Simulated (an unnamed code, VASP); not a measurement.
# NiS in two plane-wave programs, part 2 of 2

Aim: how closely do two programs agree when they are given the same cell, functional and k mesh? The cell is taken from a series of VASP runs on this material, whose earlier steps may have relaxed, scaled or displaced it; both programs get it as it stands.

VASP 6.6.1 and the unnamed code.

So far: The starting structure; VASP: band structure, PBE0.

## 3. The unnamed code: band structure, PBE0

Level of this step: the unnamed code beside VASP: Kohn-Sham DFT, plane waves, PBE0 (unnamed code).

The unnamed code runs on its default PAW (the set named soft_2) files.

The same cell, functional, mesh and smearing now go to the unnamed code, which takes its cutoff from its data sets.

input.yaml reads:

```yaml
crystal:
  lattice:
    - [3.4395, 0.0, 0.0]
    - [-1.71975, 2.9786943763, 0.0]
    - [0.0, 0.0, 5.3514]
  atoms:
    - { symbol: Ni, position: [0.0, 0.0, 0.5], spin: 1.0 }
    - { symbol: Ni, position: [0.0, 0.0, 0.0], spin: -1.0 }
    - { symbol: S, position: [0.6666666667, 0.3333333333, 0.75] }
    - { symbol: S, position: [0.3333333333, 0.6666666667, 0.25] }
hamiltonian:
  xc: pbe0
  pseudopotentials: { kind: paw }
magnetization:
  spin_polarized: true
kpoints:
  mp_grid: { grid: [5, 5, 3] }
  band_path:
    path:
      - [0.0, 0.0, 0.0]
      - [0.44444, 0.0, 0.0]
      - [0.38889, 0.22222, 0.0]
      - [0.18519, 0.18519, 0.0]
      - [0.0, 0.0, 0.11111]
      - [0.0, 0.0, 0.5]
      - [0.44444, 0.0, 0.5]
      - [0.38889, 0.22222, 0.5]
      - [0.18519, 0.18519, 0.5]
      - [0.5, 0.0, 0.38889]
      - [0.33333, 0.33333, 0.0]
      - [0.33333, 0.33333, 0.5]
    npoints: 1
scf:
  occupations: { method: gaussian, width: 0.03 }
  n_extra_bands: 11
output:
  forces: true
  stress: true
  eigenvalues: true
```

Started as:

```
$ dft run input.yaml --threads 4 --pin off --max-ram 9216MiB --backend cpu --events-out ev --progress --plain --runs-dir out
```

Numbers of over 12 decimals in the logs are rounded to 6 here.

The program printed:

```text
Warning: output.stress: scf.convergence.dr2_threshold = 1e-7 eV (the SCF's general default) is looser than the 4e-10 eV advised for a printed stress (1e-10 eV for each atom of the cell: 4). What an SCF threshold leaves in a stress goes as its square root, and in the free energy as the threshold itself, and one threshold admits the most on a small cell: [figures from the program's tests cut] Set scf.convergence.dr2_threshold to 4e-10 eV or tighter. The threshold is an SCF's pass mark: one that does not reach it within its budget of iterations ends unconverged, or closes short of it on a stop that the run arms, and scf.convergence.dr2_threshold's page says what that costs each kind of run
Warning: output.stress: scf.exx.energy_threshold = 1e-6 eV is looser than the 4e-8 eV advised for a stress under a hybrid functional (1e-8 eV for each atom of the cell: 4). Every SCF of the exchange loop can meet its threshold on dr2 while the loop round them stops early: no threshold on dr2 bounds what that leaves in the stress. Set scf.exx.energy_threshold to 4e-8 eV or tighter. The threshold is the loop's pass mark: a loop that does not reach it within its budget of cycles ends unconverged, and scf.exx.energy_threshold's page has the law
scf.n_extra_bands = 11 over 24 filled bands (N_el = 48.0): the run solves 35 bands
Engine: dft, aarch64-unknown-linux-gnu
Pseudopotentials: kind: paw
Pseudopotential: Ni, paw, valence charge 18, recommended cutoff 420 eV (normal), Ni.paw
Pseudopotential: S, paw, valence charge 6, recommended cutoff 420 eV (normal), S.paw
Functional definition: PBE0
  parameter a = 0.25
  parameter kappa = 0.804
  parameter beta = 0.066725
  exchange = (1 - a)*pbe_x(kappa = kappa, mu = beta*pi^2/3) + a*exact_x
  correlation = pbe_c(beta = beta)
Crystal: 4 atoms, lattice volume = 54.826 Å³
Basis set: ecut = 420 eV, 1085 PW (Γ), exchange–correlation on 48×48×72 points (8 copies of the dense FFT grid, shifted against one another)
Bands: 35, of which v1, the nominal top of the filled ones, is band 24 counted from 1 (23 counted from 0)
Symmetry: 12 space group operations
Space group: P-3m1 (ITA 164), of the structure as read, at distance tolerance 3.8e-5 Å
Magnetic group: BNS 194.269 (UNI 1499), of the structure as read, at distance tolerance 3.8e-5 Å
k-points: 12 of 75
Non-local potential: Ni, projectors of the file, l = 0: 3, l = 1: 2, l = 2: 3, l = 3: 1
Non-local potential: S, projectors of the file, l = 0: 2, l = 1: 2, l = 2: 2
PAW form: soft (Blöchl's): semilocal exchange-correlation on the pseudo side does not see the compensation charge
PAW frozen core: Ni, regenerated for the run's functional, and the local potential with it (the file was generated under x = pbe(κ = 0.804, μ = 0.219515), c = pbe(β = 0.066725))
PAW frozen core: S, regenerated for the run's functional, and the local potential with it (the file was generated under x = pbe(κ = 0.804, μ = 0.219515), c = pbe(β = 0.066725))
PAW one-centre angular grid: Ni, 590 points (default); XC on 64 Gauss nodes
PAW one-centre angular grid: S, 110 points (default); XC on 64 Gauss nodes
Initial density: superposition of atomic densities (chi_scale 0.1, normalization cell)
Starting moments: Σ|m| = 2 μB on 2 of 4 sites
Starting magnetic order: altermagnet, g-wave, bulk spin-momentum locking; spin-degenerate planes through Γ normal to [0 0 1], [1 -1 0], [1 2 0], [2 1 0] of the run's lattice
Initial wavefunctions: pseudopotential atomic-orbital guess
Functional: x = pbe(κ = 0.804, μ = 0.219515), c = pbe(β = 0.066725), warm-up for x = 0.75 pbe(κ = 0.804, μ = 0.219515) + 0.25 exact, c = pbe(β = 0.066725)
iter 1 solved again at ethr=1.95e-2 eV; its pass at ethr=1.00e-1 eV (dr2=9.37e0 eV) is discarded
SCF iter   1: F=—  HF=-13485.569426 eV  |F-HF|=—  |Δ(HF+E_count)|=         —  Δρ=9.37e-2 (↑9.37e-2 ↓9.37e-2)  dr2=9.50e0  dr2_m=1.62e0  M=-0.000 μB ∫|m|=0.648 μB  β_m=0.30  ethr=1.95e-2  ⟨swp⟩=2.1  Hψ=4305  notcnv=0
preconditioner: auto → Kerker (q_TF=auto, 2.668 Å⁻¹)  [metal: Δε(μ)=0.013 eV  Ē_g=11.768 eV  σ=0.030 eV  W_gap=0.24  n_scr=22 (ndim 8)  ℏωp=28.4 eV  f_vac=0.000  D(μ)=9.20/eV (n_scr^D=146)]
spin=Collinear: Kerker preconditioning applied to the charge; magnetization (m = ρ↑ − ρ↓) channel mixes plain (no charge-response kernel on spin).
iter 2 solved again at ethr=6.97e-4 eV; its pass at ethr=1.95e-2 eV (dr2=3.34e-1 eV) is discarded
SCF iter   2: F=—  HF=-13484.775873 eV  |F-HF|=—  |Δ(HF+E_count)|=   7.94e-1  Δρ=3.23e-2 (↑3.23e-2 ↓3.22e-2)  dr2=3.85e-1  dr2_m=2.56e-1  M=0.000 μB ∫|m|=1.062 μB  β_m=0.30  ethr=6.97e-4  ⟨swp⟩=4.4  Hψ=3757  notcnv=0  defer=5
preconditioner: auto → none  [insulator: Δε(μ)=0.069 eV  Ē_g=11.219 eV  σ=0.030 eV  W_gap=0.90  n_scr=22 (ndim 8)  ℏωp=28.4 eV  f_vac=0.000  D(μ)=1.76/eV (n_scr^D=10)]
SCF iter   3: F=—  HF=-13484.647187 eV  |F-HF|=—  |Δ(HF+E_count)|=   1.29e-1  Δρ=2.35e-2 (↑2.33e-2 ↓2.35e-2)  dr2=2.28e-1  dr2_m=1.86e-1  M=0.000 μB ∫|m|=0.995 μB  β_m=0.30  ethr=6.97e-4  ⟨swp⟩=3.3  Hψ=1996  notcnv=0  defer=5
SCF iter   4: F=—  HF=-13484.594712 eV  |F-HF|=—  |Δ(HF+E_count)|=   5.25e-2  Δρ=1.41e-2 (↑1.41e-2 ↓1.05e-2)  dr2=1.29e-2  dr2_m=7.37e-2  M=-0.003 μB ∫|m|=1.036 μB  β_m=0.30  ethr=4.74e-4  ⟨swp⟩=3.3  Hψ=1822  notcnv=0  defer=3
[...]
Frozen-core exchange: fock
[...]
preconditioner: auto → none  [insulator: Δε(μ)=3.142 eV  Ē_g=14.840 eV  σ=0.030 eV  W_gap=1.00  n_scr=22 (ndim 8)  ℏωp=28.4 eV  f_vac=0.000  D(μ)=0.00/eV (n_scr^D=0)]
SCF iter   2: F=—  HF=-13484.112083 eV  |F-HF|=—  |Δ(HF+E_count)|=   1.62e-7  Δρ=1.04e-5 (↑1.04e-5 ↓7.63e-6)  dr2=6.32e-8  dr2_m=2.27e-8  M=0.000 μB ∫|m|=3.340 μB  β_m=0.45  ethr=2.04e-10  ⟨swp⟩=4.1  Hψ=2339  notcnv=0
SCF iter   3: F=—  HF=-13484.112083 eV  |F-HF|=—  |Δ(HF+E_count)|=   5.79e-9  Δρ=6.73e-6 (↑4.48e-6 ↓6.73e-6)  dr2=1.77e-8  dr2_m=1.01e-8  M=0.000 μB ∫|m|=3.340 μB  β_m=0.54  ethr=1.21e-10  ⟨swp⟩=3.2  Hψ=1522  notcnv=0  defer=1
SCF iter   4: F=—  HF=-13484.112083 eV  |F-HF|=—  |Δ(HF+E_count)|=   3.42e-9  Δρ=2.63e-6 (↑2.63e-6 ↓1.52e-6)  dr2=5.91e-9  dr2_m=9.30e-10  M=0.000 μB ∫|m|=3.340 μB  β_m=0.56  ethr=3.50e-11  ⟨swp⟩=3.9  Hψ=1847  notcnv=0  defer=1
SCF iter   5: F=—  HF=-13484.112083 eV  |F-HF|=—  |Δ(HF+E_count)|=  4.73e-11  Δρ=1.64e-6 (↑1.64e-6 ↓1.47e-6)  dr2=2.50e-9  dr2_m=4.04e-10  M=0.000 μB ∫|m|=3.340 μB  β_m=0.47  ethr=1.10e-11  ⟨swp⟩=3.8  Hψ=1774  notcnv=0
SCF iter   6: F=-13484.112083 eV  HF=-13484.112083 eV  |F-HF|=3.46e-11  |Δ(HF+E_count)|=  6.80e-10  Δρ=4.51e-7 (↑4.51e-7 ↓2.65e-7)  dr2=8.71e-11  dr2_m=4.69e-11  M=0.000 μB ∫|m|=3.340 μB  ethr=4.80e-12  ⟨swp⟩=3.0  Hψ=1613  notcnv=0
SCF 7 converged in 6 iterations: F = -13484.112083 eV  dr2 = 8.71e-11
  Residual-converged pass: ⟨swp⟩=3.0  Hψ=1753  notcnv=0  max |occ|·‖R‖ = 2.7e-7 eV (tolerance 2.7e-7 eV)  dr2=8.64e-11  dr2_m=4.72e-11  dr2_onsite=4.85e-11  max |Δocc| = 0.0e0
hybrid outer 6: dexx = +1.475e-7 eV, tail = 7.12e-9 eV, magnetization grown 1.0816 times (not accepted), Δε = 1.48e-3 eV (about 1.11e-4 eV left of the loop's levels), ΔF = 1.56e-4 eV/Å (tail 9.63e-5)
Frozen-core exchange: fock
SCF iter   1: F=—  HF=-13484.112083 eV  |F-HF|=—  |Δ(HF+E_count)|=         —  Δρ=9.63e-7 (↑7.49e-7 ↓9.63e-7)  dr2=5.73e-10  dr2_m=2.95e-10  M=0.000 μB ∫|m|=3.340 μB  β_m=0.30  ethr=7.42e-11  ⟨swp⟩=5.4  Hψ=2044  notcnv=0
SCF iter   2: F=—  HF=-13484.112083 eV  |F-HF|=—  |Δ(HF+E_count)|=  4.29e-10  Δρ=1.15e-6 (↑1.15e-6 ↓8.45e-7)  dr2=3.07e-10  dr2_m=4.39e-10  M=0.000 μB ∫|m|=3.340 μB  β_m=0.64  ethr=1.68e-12 (applied; sched 1.00e-12)  ⟨swp⟩=3.0  Hψ=1737  notcnv=0
SCF iter   3: F=—  HF=-13484.112083 eV  |F-HF|=—  |Δ(HF+E_count)|=  9.28e-11  Δρ=5.97e-7 (↑4.45e-7 ↓5.97e-7)  dr2=1.62e-10  dr2_m=8.04e-11  M=0.000 μB ∫|m|=3.340 μB  β_m=0.70  ethr=1.50e-12 (applied; sched 1.00e-12)  ⟨swp⟩=3.0  Hψ=1544  notcnv=0
SCF iter   4: F=—  HF=-13484.112083 eV  |F-HF|=—  |Δ(HF+E_count)|=  8.91e-11  Δρ=7.43e-7 (↑7.43e-7 ↓3.78e-7)  dr2=4.25e-10  dr2_m=4.81e-11  M=0.000 μB ∫|m|=3.340 μB  β_m=0.58  ethr=1.66e-12 (applied; sched 1.00e-12)  ⟨swp⟩=3.0  Hψ=1674  notcnv=0
SCF iter   5: F=-13484.112083 eV  HF=-13484.112083 eV  |F-HF|=1.27e-11  |Δ(HF+E_count)|=  1.09e-10  Δρ=1.82e-7 (↑1.82e-7 ↓9.52e-8)  dr2=1.76e-11  dr2_m=5.37e-12  M=0.000 μB ∫|m|=3.340 μB  ethr=1.37e-12 (applied; sched 1.00e-12)  ⟨swp⟩=2.4  Hψ=1429  notcnv=0
SCF 8 converged in 5 iterations: F = -13484.112083 eV  dr2 = 1.76e-11
  Residual-converged pass: ⟨swp⟩=3.0  Hψ=1659  notcnv=0  max |occ|·‖R‖ = 2.7e-7 eV (tolerance 2.7e-7 eV)  dr2=1.23e-11  dr2_m=5.85e-12  dr2_onsite=5.86e-12  max |Δocc| = 0.0e0
hybrid outer 7: dexx = +8.331e-10 eV, tail = 6.16e-11 eV, Δε = 6.30e-5 eV (about 1.29e-5 eV left of the loop's levels), ΔF = 2.37e-6 eV/Å (tail 2.19e-5)
NSCF: frozen V_eff on 12 k-points
this state was not tested for a lower state beside it, because the functional holds exact exchange (a hybrid, or Hartree-Fock), whose exchange loop this test does not read (fock_operator); the stability check (scf.self_checks: high) cannot read this state: a pseudopotential is PAW: the check reads norm-conserving sets alone
hybrid SCF converged: 7 outer / 61 inner (+24 warm-up), last move |dexx| = 8.33e-10 eV, tail = 6.16e-11 eV
Magnetization: 0.0000 μB (24.0000 up, 24.0000 down)
Absolute magnetization: 3.3420 μB (∫|ρ↑−ρ↓|, with the PAW one-centre terms)
Spin contamination: 1.7712 ħ² per cell (⟨S²⟩ above its minimum at these occupations)
Per-site moments (μB) at R_I (Å): [(1.428188, 0.987697), (-1.428188, 0.987697), (7.733050547178994e-8, 0.987697), (7.733050552777199e-8, 0.987697)]
Free energy (F): -13484.112083 eV
Frozen-core exchange: fock
Harris-Foulkes:  -13484.112083 eV  (|F-HF|=1.09e-11)
Internal energy: -13484.112083 eV  (E = F + TS)
E sigma→0 (E₀):  -13484.112083 eV
Fermi energy:    12.984442 eV
--- Per-component energies (eV) ---
  E_band       = -882.960241
  E_kinetic    = 775.643630
  E_local      = -8989.609417  (includes V_loc(G=0)·N_el)
  E_nonlocal   = 1345.880140
  E_hartree    = 3809.082601
  E_xc         = -280.065617
  E_vxc        = -303.478695  (∫ρ·V_xc dr)
  E_exx        = -237.100724  (= α·E_x^exact, valence–valence)
  E_paw        = -4316.952214  (= ΣΔE_a)
  E_vpaw       = -855.361013  (= ΣTr[D̂ρ^β])
  E_aug_tail   = 0.000975  (compensation charges beyond the density's cutoff)
  E_ewald      = -5590.368044
  E_core_change = -0.623414  (= ΣΔE_core)
  E_smearing   = -0.000000  (= −TS)
  E_closure    = 0.000002  (closes the sum)
  Σ components = -13484.112083   (vs F -13484.112083, Δ=0.00e0)
--- Forces (eV/Å), atoms counted from 1 ---
  atom   1  Ni     0.00000000     0.00000000     0.00000000
  atom   2  Ni     0.00000000    -0.00000000     0.00000000
  atom   3  S     -0.00000000    -0.00000000     0.00000045
  atom   4  S     -0.00000000     0.00000000    -0.00000045
  max |Σ_I F_I| component: 3.70e-17 eV/Å
--- Stress (GPa, compression-positive) ---
        6.489003      -0.000000       0.000000
       -0.000000       6.489003       0.000000
        0.000000      -0.000000       8.795574
  P = ⅓ Tr σ = 7.2579 GPa (72.579 kbar)
--- Band table (eV; the first three rows and the last of 24) ---
  k-point 0 ↑: bands = [... 20 lower, 9.7005, 10.6056, 10.6056, 11.3557, 15.4788, 15.4788, 17.3063, 18.1196, ... 7 higher]
  k-point 1 ↑: bands = [... 20 lower, 9.0828, 9.6737, 11.4135, 11.4135, 15.4331, 15.4331, 18.1284, 19.1803, ... 7 higher]
  k-point 2 ↑: bands = [... 20 lower, 9.2792, 9.3844, 10.2134, 11.3119, 15.0780, 15.5196, 18.6254, 19.7928, ... 7 higher]
  k-point 11 ↓: bands = [... 20 lower, 8.5383, 8.7673, 9.7653, 10.2293, 14.8755, 15.5761, 18.0460, 19.7110, ... 7 higher]
```

It took 94 s on 4 threads of Arm Neoverse V1, shared host; peak memory 1 GiB; 5.7 min of CPU time.

The column dr2 measures how far the density is from self-consistency, as an energy; F and HF (Harris–Foulkes) agree once it is small.

## 4. Comparison

Known differences besides the potentials themselves: exact exchange at q = 0 is treated differently, which shows on coarse meshes; VASP keeps PBE cores, the unnamed code makes them for the functional; the data sets hold 48 valence electrons in the unnamed code (default PAW (the set named soft_2) files) and 32 in VASP; the cutoff is 420 eV in the unnamed code and 350 eV in VASP; VASP takes a coarser grid for exact exchange (PRECFOCK = Fast); site moments are counted in spheres of each program's own size. Total energies have different zeros and are not compared.

Compared:

```csv
quantity,unnamed code,VASP,difference
moment on Ni1 (μB),1.43,1.37,+0.06
moment on Ni2 (μB),-1.43,-1.37,-0.06
```

VASP's last cycles still show a density residual of 4e-03, so its state may not be settled.

## 5. What came out

| Item | Value |
| --- | --- |
| difference in moment on Ni1 (band structure, PBE0) | 0.062 μB |

**Reading.** The difference in moment on Ni1 is 0.062 μB (band structure, PBE0). How closely two codes agree says nothing of how well the functional describes the real material.

[Lines on the potential files, build, host, timing and source positions are cut from VASP's logs without a mark.]

[Logs are printed without paths, hosts, clocks, repeated set-up lines and the standing remarks that a program may print on its own settings, such as how far it seeks lower states.]

[Hosts, paths, dates, database ids (printed as entryN), source tags and the programs' standing remarks are cut or masked in the printed files.]
